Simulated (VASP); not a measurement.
# Which magnetic order does FeSb take?, part 2 of 4

Is FeSb a ferromagnet or an antiferromagnet at this level? The start is a cell from a database of measured crystal structures.

VASP 6.6.1, plane waves and PAW; the level of theory is named at each step.

Still holding for the runs below: The magnetic state follows from one typed start and may not be the lowest.

So far, largest spin moment in the PAW sphere (μB): step 2 (magnetic order, 4 atoms, start order ferro) 1.62.

The database entry behind the starting cell differs from later determinations by our own check (0.1 to 0.3 % short, probably kX units), so it need not match the best structure at ambient conditions.

## 3. Magnetic order, 8 atoms, start order antiferro q=(0,1/2,0)

This step: PBE, spin-polarised, from moments of both signs; plane waves and PAW (Fe, Sb) (VASP 6.6.1).

System of this step: FeSb. Symmetry: P6_3/mmc, No. 194, hexagonal system. The conventional cell has a = 4.060 Å, b = 4.060 Å, c = 5.130 Å, α = 90.00°, β = 90.00°, γ = 120.00°. Nearest to Fe lie 2 Fe at 2.56 Å and 6 Sb at 2.67 Å. Nearest to Sb lie 6 Fe at 2.67 Å. Farther neighbours are not listed.

INCAR

```
SYSTEM = FeSb
PREC = Accurate
ENCUT = 350
EDIFF = 1E-06
NELM = 150
ISMEAR = -1
SIGMA = 0.1
LREAL = .FALSE.
ALGO = Normal
GGA = PE
NBANDS = 40
ISPIN = 2
MAGMOM = 2.8 -2.8 -2.8 2.8 0 0 0 0
LASPH = .TRUE.
LMAXMIX = 4
LORBIT = 11
LWAVE = .FALSE.
LCHARG = .TRUE.
KPAR = 4
AMIX = 0.2
BMIX = 1E-04
AMIX_MAG = 0.8
BMIX_MAG = 1E-04
```

POSCAR

```
FeSb
1.0
    4.0600000000      0.0000000000      0.0000000000
   -4.0600000000      7.0321262788      0.0000000000
    0.0000000000      0.0000000000      5.1300000000
Fe Sb
4 4
Direct
    0.0000000000      0.0000000000      0.0000000000
    0.0000000000      0.5000000000      0.0000000000
    0.0000000000      0.0000000000      0.5000000000
    0.0000000000      0.5000000000      0.5000000000
    0.3333333333      0.3333333334      0.2500000000
    0.3333333333      0.8333333333      0.2500000000
    0.6666666667      0.1666666666      0.7500000000
    0.6666666667      0.6666666666      0.7500000000
```

KPOINTS

```
Automatic mesh
0
Gamma
10 5 8
0 0 0
```

PAW data sets: Fe and Sb (PBE family, release 64).

On the command line:

```sh
$ mpirun -np 4 vasp_std
```

What it wrote:

```text
[banner, memory and clock lines left out]
running    4 mpi-ranks, on    1 nodes
 distrk:  each k-point on    1 cores,    4 groups
 distr:  one band on    1 cores,    1 groups

 POSCAR found type information on POSCAR FeSb
 POSCAR found :  2 types and       8 ions
 LDA part: xc-table for (Slater+PW92), standard interpolation
 POSCAR, INCAR and KPOINTS ok, starting setup
 FFT: planning ... GRIDC
 FFT: planning ... GRID_SOFT
 FFT: planning ... GRID
 WAVECAR not read
 entering main loop
       N       E                     dE             d eps       ncg     rms          rms(c)
DAV:   1     0.307293450693E+03    0.30729E+03   -0.15272E+04 14400   0.919E+02
DAV:   2    -0.303420674401E+02   -0.33764E+03   -0.32082E+03 14424   0.270E+02
DAV:   3    -0.519232027032E+02   -0.21581E+02   -0.20078E+02 17568   0.808E+01
DAV:   4    -0.527035683826E+02   -0.78037E+00   -0.77409E+00 17496   0.153E+01
DAV:   5    -0.527321377221E+02   -0.28569E-01   -0.28554E-01 19176   0.293E+00    0.213E+01
DAV:   6    -0.504778418989E+02    0.22543E+01   -0.22173E+01 20176   0.572E+01    0.134E+01
DAV:   7    -0.491677426454E+02    0.13101E+01   -0.43151E+00 18216   0.284E+01    0.758E+00
DAV:   8    -0.490067628117E+02    0.16098E+00   -0.76510E-01 18232   0.422E+00    0.445E+00
DAV:   9    -0.489332631123E+02    0.73500E-01   -0.43730E-01 17856   0.631E+00    0.114E+00
DAV:  10    -0.489383603792E+02   -0.50973E-02   -0.72201E-02 18800   0.288E+00    0.851E-01
DAV:  11    -0.489348415088E+02    0.35189E-02   -0.19776E-02 19600   0.185E+00    0.440E-01
DAV:  12    -0.489342083439E+02    0.63316E-03   -0.54835E-03 18048   0.829E-01    0.259E-01
DAV:  13    -0.489343929363E+02   -0.18459E-03   -0.15523E-03 22272   0.362E-01    0.147E-01
DAV:  14    -0.489344799852E+02   -0.87049E-04   -0.55677E-04 21936   0.250E-01    0.828E-02
DAV:  15    -0.489344973356E+02   -0.17350E-04   -0.21539E-04 21800   0.126E-01    0.420E-02
DAV:  16    -0.489345111787E+02   -0.13843E-04   -0.57886E-05 21672   0.698E-02    0.288E-02
DAV:  17    -0.489345106484E+02    0.53036E-06   -0.21456E-05 20128   0.479E-02    0.146E-02
DAV:  18    -0.489345093534E+02    0.12950E-05   -0.37078E-06 10688   0.190E-02    0.794E-03
DAV:  19    -0.489345075390E+02    0.18143E-05   -0.19660E-06  8624   0.193E-02    0.360E-03
DAV:  20    -0.489345072340E+02    0.30503E-06   -0.87289E-07  8168   0.127E-02
   1 F= -.48934507E+02 E0= -.48740344E+02  d E =-.388327E+00  mag=    -0.0000
```

Run time: 1.8 min. Hardware: 4 MPI ranks of Intel Xeon 6975P-C (Granite Rapids), shared host; peak memory 2.1 GiB; 7.1 min of CPU time.

OUTCAR, selected parts (step 3):

```text
  LATTYP: Found a simple orthorhombic cell.
 ALAT       =     4.0600000000
 B/A-ratio  =     1.2635467980
 C/A-ratio  =     1.7320508076

 Subroutine GETGRP returns: Found  8 space group operations
 (whereof  4 operations were pure point group operations)

The static configuration has the point symmetry C_2h.
 The point group associated with its full space group is D_2h.

 Found     90 irreducible k-points:

   k-points           NKPTS =     90   k-points in BZ     NKDIM =     90   number of bands    NBANDS=     40

   dimension x,y,z NGX =    28 NGY =   50 NGZ =   32
   dimension x,y,z NGXF=    56 NGYF=  100 NGZF=   64

   ENCUT  =  350.0 eV  25.72 Ry    5.07 a.u.   6.19 12.39  7.83*2*pi/ulx,y,z

   NELECT =      52.0000    total number of electrons

 E-fermi :   8.0274

 spin component 1
 k-point     1 :       0.0000    0.0000    0.0000
  band No.  band energies     occupation
    ...
     20       7.1074      0.99990
     21       7.3196      0.99916
     22       7.4513      0.99686
     23       7.6018      0.98601
     24       7.9241      0.73753
     25       8.1423      0.24057
     26       8.1792      0.17972
     27       8.2319      0.11456
     28       8.6807      0.00145
     29       8.7079      0.00111
    ...

 k-point     2 :       0.1000   -0.0000    0.0000
  band No.  band energies     occupation
    ...
     21       7.3215      0.99914
     22       7.4320      0.99741
     23       7.6611      0.97498
     24       7.9622      0.65740
     25       7.9797      0.61709
     26       8.1039      0.31754
     27       8.1282      0.26740
     28       8.3293      0.04656
     29       8.5548      0.00509
     30       9.1221      0.00002
    ...

 k-point     3 :       0.2000   -0.0000    0.0000
  band No.  band energies     occupation
    ...
     21       7.1302      0.99987
     22       7.4362      0.99730
     23       7.5699      0.98980
     24       7.7338      0.94959
     25       8.0175      0.52474
     26       8.1089      0.30688
     27       8.1153      0.29329
     28       8.2560      0.09224
     29       8.3576      0.03549
     30       9.1839      0.00001
    ...

 k-point     4 :       0.3000    0.0000    0.0000
  band No.  band energies     occupation
    ...
     21       6.9564      0.99998
     22       7.2766      0.99945
     23       7.3650      0.99867
     24       7.5959      0.98681
     25       7.9727      0.63336
     26       8.0850      0.35975
     27       8.1482      0.23002
     28       8.1591      0.21137
     29       8.2843      0.07114
     30       8.6764      0.00152
    ...

  Total       -3.9431744     -1.5266994     -1.7518830      0.0000000      0.0000000      0.0000000
  in kB      -43.1346727    -16.7006768    -19.1639758      0.0000000      0.0000000      0.0000000
  external PRESSURE =     -26.3331084 kB  Pullay stress =       0.0000000 kB

  energy-cutoff  :      350.00
  volume of cell :      146.46
      direct lattice vectors                 reciprocal lattice vectors
     4.060000000  0.000000000  0.000000000     0.246305419  0.142204500  0.000000000
    -4.060000000  7.032126279  0.000000000     0.000000000  0.142204500  0.000000000
     0.000000000  0.000000000  5.130000000     0.000000000  0.000000000  0.194931774

 POSITION                                       TOTAL-FORCE (eV/Angst)
 -----------------------------------------------------------------------------------
      0.00000      0.00000      0.00000        -0.000000      0.000000     -0.000000
     -2.03000      3.51606      0.00000         0.000000      0.000000     -0.000000
      0.00000      0.00000      2.56500        -0.000000      0.000000     -0.000000
     -2.03000      3.51606      2.56500        -0.000000      0.000000     -0.000000
     -0.00000      2.34404      1.28250        -0.000000     -0.190002      0.000000
     -2.03000      5.86011      1.28250        -0.000000     -0.190002      0.000000
      2.03000      1.17202      3.84750         0.000000      0.190002     -0.000000
      0.00000      4.68808      3.84750         0.000000      0.190002      0.000000
 -----------------------------------------------------------------------------------
    total drift:                               -0.000000      0.000000     -0.000000

  FREE ENERGIE OF THE ION-ELECTRON SYSTEM (eV)
  ---------------------------------------------------
  free  energy   TOTEN  =       -48.9345072340 eV

  energy  without entropy=      -48.5461807070  energy(sigma->0) =      -48.74034397

 total charge
# of ion       s       p       d       tot
------------------------------------------
    1        0.406   0.434   6.355   7.194
    2        0.406   0.434   6.355   7.194
    3        0.406   0.434   6.355   7.194
    4        0.406   0.434   6.355   7.194
    5        1.122   1.242   0.072   2.435
    6        1.122   1.242   0.072   2.435
    7        1.122   1.242   0.072   2.435
    8        1.122   1.242   0.072   2.435
--------------------------------------------------
tot          6.111   6.701  25.707  38.519

 magnetization (x)
# of ion       s       p       d       tot
------------------------------------------
    1        0.020   0.011   1.582   1.613
    2       -0.020  -0.011  -1.582  -1.613
    3       -0.020  -0.011  -1.582  -1.613
    4        0.020   0.011   1.582   1.613
    5        0.000   0.000   0.000   0.000
    6        0.000   0.000   0.000   0.000
    7        0.000   0.000   0.000   0.000
    8        0.000   0.000   0.000   0.000
--------------------------------------------------
tot          0.000   0.000  -0.000  -0.000

[... 6 further parts left out ...]
```

Numbers from this step:

| Property | Result |
| --- | --- |
| electronic cycles | 20 |
| electrons | 52 |
| free energy (TOTEN) | -48.93 eV |
| energy at zero smearing | -48.74 eV |
| Fermi energy | 8.027 eV |

Spin moment in the PAW sphere by atom:

| atom | spin moment in the PAW sphere (μB) |
| --- | --- |
| Fe1 | 1.61 |
| Fe2 | -1.61 |
| Fe3 | -1.61 |
| Fe4 | 1.61 |
| Sb5 | 0.00 |
| Sb6 | 0.00 |
| Sb7 | 0.00 |
| Sb8 | 0.00 |

Force by atom:

| atom | x (eV/Å) | y (eV/Å) | z (eV/Å) | size |
| --- | --- | --- | --- | --- |
| Fe1 | 0.000 | 0.000 | 0.000 | 0.000 |
| Fe2 | 0.000 | 0.000 | 0.000 | 0.000 |
| Fe3 | 0.000 | 0.000 | 0.000 | 0.000 |
| Fe4 | 0.000 | 0.000 | 0.000 | 0.000 |
| Sb5 | 0.000 | -0.190 | 0.000 | 0.190 |
| Sb6 | 0.000 | -0.190 | 0.000 | 0.190 |
| Sb7 | 0.000 | 0.190 | 0.000 | 0.190 |
| Sb8 | 0.000 | 0.190 | 0.000 | 0.190 |

Spin density in the bc plane at fractional x = 0.000, with atoms of Fe within 0.2 Å of it.

Values in e/Å³, 8 rows by 16 columns, each cell a mean:
```
 1.0  0.3  0.0  0.0  0.0  0.0 -0.1 -0.7 -1.0 -0.2  0.0  0.0  0.0  0.0  0.1  0.7
 0.0  0.0  0.0  0.0  0.0  0.0  0.0  0.0  0.0  0.0  0.0  0.0  0.0  0.0  0.0  0.0
-0.1  0.0  0.0  0.0  0.0  0.0  0.0  0.1  0.1  0.0  0.0  0.0  0.0  0.0  0.0 -0.1
-1.5 -0.4  0.0  0.0  0.0  0.0  0.1  1.1  1.6  0.3  0.0  0.0  0.0  0.0 -0.1 -1.1
-1.0 -0.2  0.0  0.0  0.0  0.0  0.1  0.8  1.0  0.2  0.0  0.0  0.0  0.0 -0.1 -0.7
 0.0  0.0  0.0  0.0  0.0  0.0  0.0  0.0  0.0  0.0  0.0  0.0  0.0  0.0  0.0  0.0
 0.1  0.0  0.0  0.0  0.0  0.0  0.0 -0.1 -0.1  0.0  0.0  0.0  0.0  0.0  0.0  0.1
 1.5  0.4  0.0  0.0  0.0  0.0 -0.1 -1.1 -1.5 -0.3  0.0  0.0  0.0  0.0  0.1  1.1
```
Columns run along b (8.1 Å), rows up along c (5.1 Å). Atoms in or near the plane, at fractional coordinates: Fe at (0.00, 0.00), Fe at (0.50, 0.00), Fe at (0.00, 0.50), Fe at (0.50, 0.50).

Valence density in the bc plane at fractional x = 0.000, with atoms of Fe within 0.2 Å of it. It is the smooth field of the valence electrons, not physical close to the nuclei.

Ten even steps from '_' (0.2 e/Å³) to '@' (7.5 e/Å³), each cell a mean:
```
##--________________--##**..______________..++
::____________________::..__________________..
______________________________________________
______________________________________________
______________________________________________
==::________________::==--..______________..--
@@++..______________==@@%%::______________::##
##--________________--##**..______________..++
::..__________________....__________________..
______________________________________________
______________________________________________
______________________________________________
==::________________::==--..______________..--
@@++..______________==@@%%::______________::##
```
Columns run along b (8.1 Å), rows up along c (5.1 Å). Atoms in or near the plane, at fractional coordinates: Fe at (0.00, 0.00), Fe at (0.50, 0.00), Fe at (0.00, 0.50), Fe at (0.50, 0.50).

The largest moment at the end is 1.61 μB, and the moments of the cell sum to 0.00 μB.

## 4. Magnetic order, 8 atoms, start order antiferro q=(0,1/2,1/2)

INCAR, as its differences from that of step 3:

```diff
@@ -12,3 +12,3 @@
 ISPIN = 2
-MAGMOM = 2.8 -2.8 -2.8 2.8 0 0 0 0
+MAGMOM = 2.8 -2.8 2.8 -2.8 0 0 0 0
 LASPH = .TRUE.
@@ -17,3 +17,3 @@
 LWAVE = .FALSE.
-LCHARG = .TRUE.
+LCHARG = .FALSE.
 KPAR = 4
```

POSCAR

```
FeSb
1.0
    4.0600000000      0.0000000000      0.0000000000
   -4.0600000000      7.0321262788      0.0000000000
   -2.0300000000      3.5160631394      5.1300000000
Fe Sb
4 4
Direct
    0.0000000000      0.0000000000      0.0000000000
    0.0000000000      0.5000000000      0.0000000000
    0.0000000000      0.7500000000      0.5000000000
    0.0000000000      0.2500000000      0.5000000000
    0.3333333333      0.2083333333      0.2500000000
    0.3333333333      0.7083333333      0.2500000000
    0.6666666667      0.7916666666      0.7500000000
    0.6666666667      0.2916666666      0.7500000000
```

KPOINTS

```
Automatic mesh
0
Gamma
10 10 10
0 0 0
```

On the command line:

```sh
$ mpirun -np 4 vasp_std
```

What it wrote:

```text
[... set-up lines as in an earlier step ...]
 entering main loop
       N       E                     dE             d eps       ncg     rms          rms(c)
DAV:   1     0.306917257722E+03    0.30692E+03   -0.15265E+04 27376   0.919E+02
DAV:   2    -0.305922129844E+02   -0.33751E+03   -0.32050E+03 27368   0.270E+02
DAV:   3    -0.521575718158E+02   -0.21565E+02   -0.20129E+02 33416   0.812E+01
DAV:   4    -0.529328851669E+02   -0.77531E+00   -0.76922E+00 33312   0.152E+01
[...]
DAV:  15    -0.493357558319E+02   -0.20031E-05   -0.18335E-05 40360   0.407E-02    0.187E-02
DAV:  16    -0.493357536027E+02    0.22292E-05   -0.10035E-05 34336   0.337E-02    0.502E-03
DAV:  17    -0.493357530919E+02    0.51083E-06   -0.17089E-06 19120   0.967E-03
   1 F= -.49335753E+02 E0= -.49198338E+02  d E =-.274831E+00  mag=    -0.0000
```

Elapsed: 3.4 min, on 4 MPI ranks; peak memory 3.3 GiB; 13 min of CPU time.

OUTCAR, selected parts (step 4):

```text
  Total       -2.6162305     -1.9921047     -2.9963957      0.0000000      0.0000000      0.0000000
  in kB      -28.6191367    -21.7917784    -32.7777910      0.0000000      0.0000000      0.0000000
  external PRESSURE =     -27.7295687 kB  Pullay stress =       0.0000000 kB

 POSITION                                       TOTAL-FORCE (eV/Angst)
 -----------------------------------------------------------------------------------
      0.00000      0.00000      0.00000         0.000000     -0.072090      0.612873
     -2.03000      3.51606      0.00000         0.000000     -0.072090      0.612873
     -4.06000      7.03213      2.56500        -0.000000     -0.072090     -0.612873
     -2.03000      3.51606      2.56500        -0.000000     -0.072090     -0.612873
     -0.00000      2.34404      1.28250        -0.000000     -0.003243      0.000000
     -2.03000      5.86011      1.28250        -0.000000     -0.003243      0.000000
     -2.03000      8.20415      3.84750        -0.000000      0.147422      0.000000
      0.00000      4.68808      3.84750        -0.000000      0.147422      0.000000
 -----------------------------------------------------------------------------------
    total drift:                                0.000001      0.000060     -0.000000

  FREE ENERGIE OF THE ION-ELECTRON SYSTEM (eV)
  ---------------------------------------------------
  free  energy   TOTEN  =       -49.3357530919 eV

  energy  without entropy=      -49.0609220736  energy(sigma->0) =      -49.19833758

 magnetization (x)
# of ion       s       p       d       tot
------------------------------------------
    1        0.015   0.007   1.742   1.763
    2       -0.015  -0.007  -1.742  -1.763
    3        0.015   0.007   1.742   1.763
    4       -0.015  -0.007  -1.742  -1.763
    5        0.001   0.013   0.001   0.015
    6       -0.001  -0.013  -0.001  -0.015
    7        0.000   0.000   0.000   0.000
    8        0.000   0.000   0.000   0.000
--------------------------------------------------
tot          0.000   0.000   0.000   0.000

[... 3 further parts left out ...]
[key lines of the parts left out:]
E-fermi :   8.0662
```

Spin moment in the PAW sphere by atom:

| atom | spin moment in the PAW sphere (μB) |
| --- | --- |
| Fe1 | 1.76 |
| Fe2 | -1.76 |
| Fe3 | 1.76 |
| Fe4 | -1.76 |
| Sb5 | 0.01 |
| Sb6 | -0.01 |
| Sb7 | 0.00 |
| Sb8 | 0.00 |

The largest moment at the end is 1.76 μB, and the moments of the cell sum to 0.00 μB.

## 5. Magnetic order, 8 atoms, start order antiferro q=(0,1/2,0) (run 2)

INCAR is that of step 4.

POSCAR

```
FeSb
1.0
    4.0600000000      0.0000000000      0.0000000000
   -4.0600000000      7.0321262788      0.0000000000
    0.0000000000      0.0000000000      5.1300000000
Fe Sb
4 4
Direct
    0.0000000000      0.0000000000      0.0000000000
    0.0000000000      0.5000000000      0.0000000000
    0.0000000000      0.0000000000      0.5000000000
    0.0000000000      0.5000000000      0.5000000000
    0.3333333333      0.3333333334      0.2500000000
    0.3333333333      0.8333333333      0.2500000000
    0.6666666667      0.1666666666      0.7500000000
    0.6666666667      0.6666666666      0.7500000000
```

KPOINTS

```
Automatic mesh
0
Gamma
10 5 8
0 0 0
```

On the command line:

```sh
$ mpirun -np 4 vasp_std
```

What it wrote:

```text
[... set-up lines as in an earlier step ...]
 entering main loop
       N       E                     dE             d eps       ncg     rms          rms(c)
DAV:   1     0.307572589990E+03    0.30757E+03   -0.15271E+04 14400   0.919E+02
DAV:   2    -0.307431589212E+02   -0.33832E+03   -0.32115E+03 14448   0.271E+02
DAV:   3    -0.522727406736E+02   -0.21530E+02   -0.20133E+02 17464   0.811E+01
DAV:   4    -0.530418040259E+02   -0.76906E+00   -0.76310E+00 17336   0.151E+01
[...]
DAV:  15    -0.496480340277E+02   -0.35888E-05   -0.18148E-05 21280   0.358E-02    0.133E-02
DAV:  16    -0.496480323348E+02    0.16929E-05   -0.44197E-06 12288   0.269E-02    0.476E-03
DAV:  17    -0.496480318381E+02    0.49671E-06   -0.17622E-06 10832   0.113E-02
   1 F= -.49648032E+02 E0= -.49522194E+02  d E =-.251677E+00  mag=     0.0000
```

Run time: 91 s. Hardware: 4 MPI ranks; peak memory 2.1 GiB; 6 min of CPU time.

From OUTCAR (step 5):

```text
  Total       -2.4271580     -3.0161666     -3.2785470      0.0000000     -0.0000000      0.0000000
  in kB      -26.5508589    -32.9940670    -35.8642657      0.0000000     -0.0000000      0.0000000
  external PRESSURE =     -31.8030639 kB  Pullay stress =       0.0000000 kB

 POSITION                                       TOTAL-FORCE (eV/Angst)
 -----------------------------------------------------------------------------------
      0.00000      0.00000      0.00000        -0.000000      0.000000      0.000000
     -2.03000      3.51606      0.00000         0.000000     -0.000000      0.000000
      0.00000      0.00000      2.56500         0.000000      0.000000      0.000000
     -2.03000      3.51606      2.56500        -0.000000     -0.000000      0.000000
     -0.00000      2.34404      1.28250         0.000000     -0.001137      0.000000
     -2.03000      5.86011      1.28250         0.000000     -0.001137      0.000000
      2.03000      1.17202      3.84750         0.000000      0.001137     -0.000000
      0.00000      4.68808      3.84750         0.000000      0.001137     -0.000000
 -----------------------------------------------------------------------------------
    total drift:                               -0.000000      0.000000     -0.000000

  FREE ENERGIE OF THE ION-ELECTRON SYSTEM (eV)
  ---------------------------------------------------
  free  energy   TOTEN  =       -49.6480318381 eV

  energy  without entropy=      -49.3963551853  energy(sigma->0) =      -49.52219351

 magnetization (x)
# of ion       s       p       d       tot
------------------------------------------
    1        0.012   0.004   1.804   1.819
    2       -0.012  -0.004  -1.804  -1.819
    3        0.012   0.004   1.804   1.819
    4       -0.012  -0.004  -1.804  -1.819
    5       -0.002   0.024   0.001   0.023
    6        0.002  -0.024  -0.001  -0.023
    7        0.002  -0.024  -0.001  -0.023
    8       -0.002   0.024   0.001   0.023
--------------------------------------------------
tot          0.000   0.000  -0.000  -0.000

[... 2 parts as in an earlier step ...]

[... 1 further part left out ...]
[key lines of the parts left out:]
E-fermi :   8.0721
```

Spin moment in the PAW sphere by atom:

| atom | spin moment in the PAW sphere (μB) |
| --- | --- |
| Fe1 | 1.82 |
| Fe2 | -1.82 |
| Fe3 | 1.82 |
| Fe4 | -1.82 |
| Sb5 | 0.02 |
| Sb6 | -0.02 |
| Sb7 | -0.02 |
| Sb8 | 0.02 |

The largest moment at the end is 1.82 μB, and the moments of the cell sum to 0.00 μB.

(Part 2 of 4 ends here.)

[Lines on the potential files, build, host, timing and source positions are cut from VASP's logs without a mark.]

[Logs are printed without paths, hosts, clocks, repeated set-up lines and the standing remarks that a program may print on its own settings, such as how far it seeks lower states.]

[Hosts, paths, dates, database ids (printed as entryN), source tags and the programs' standing remarks are cut or masked in the printed files.]

[Runs that stopped without an error message from VASP are left out.]

[In band tables of VASP the shares of atoms and orbitals are scaled to a sum of 1 inside the atoms' spheres.]
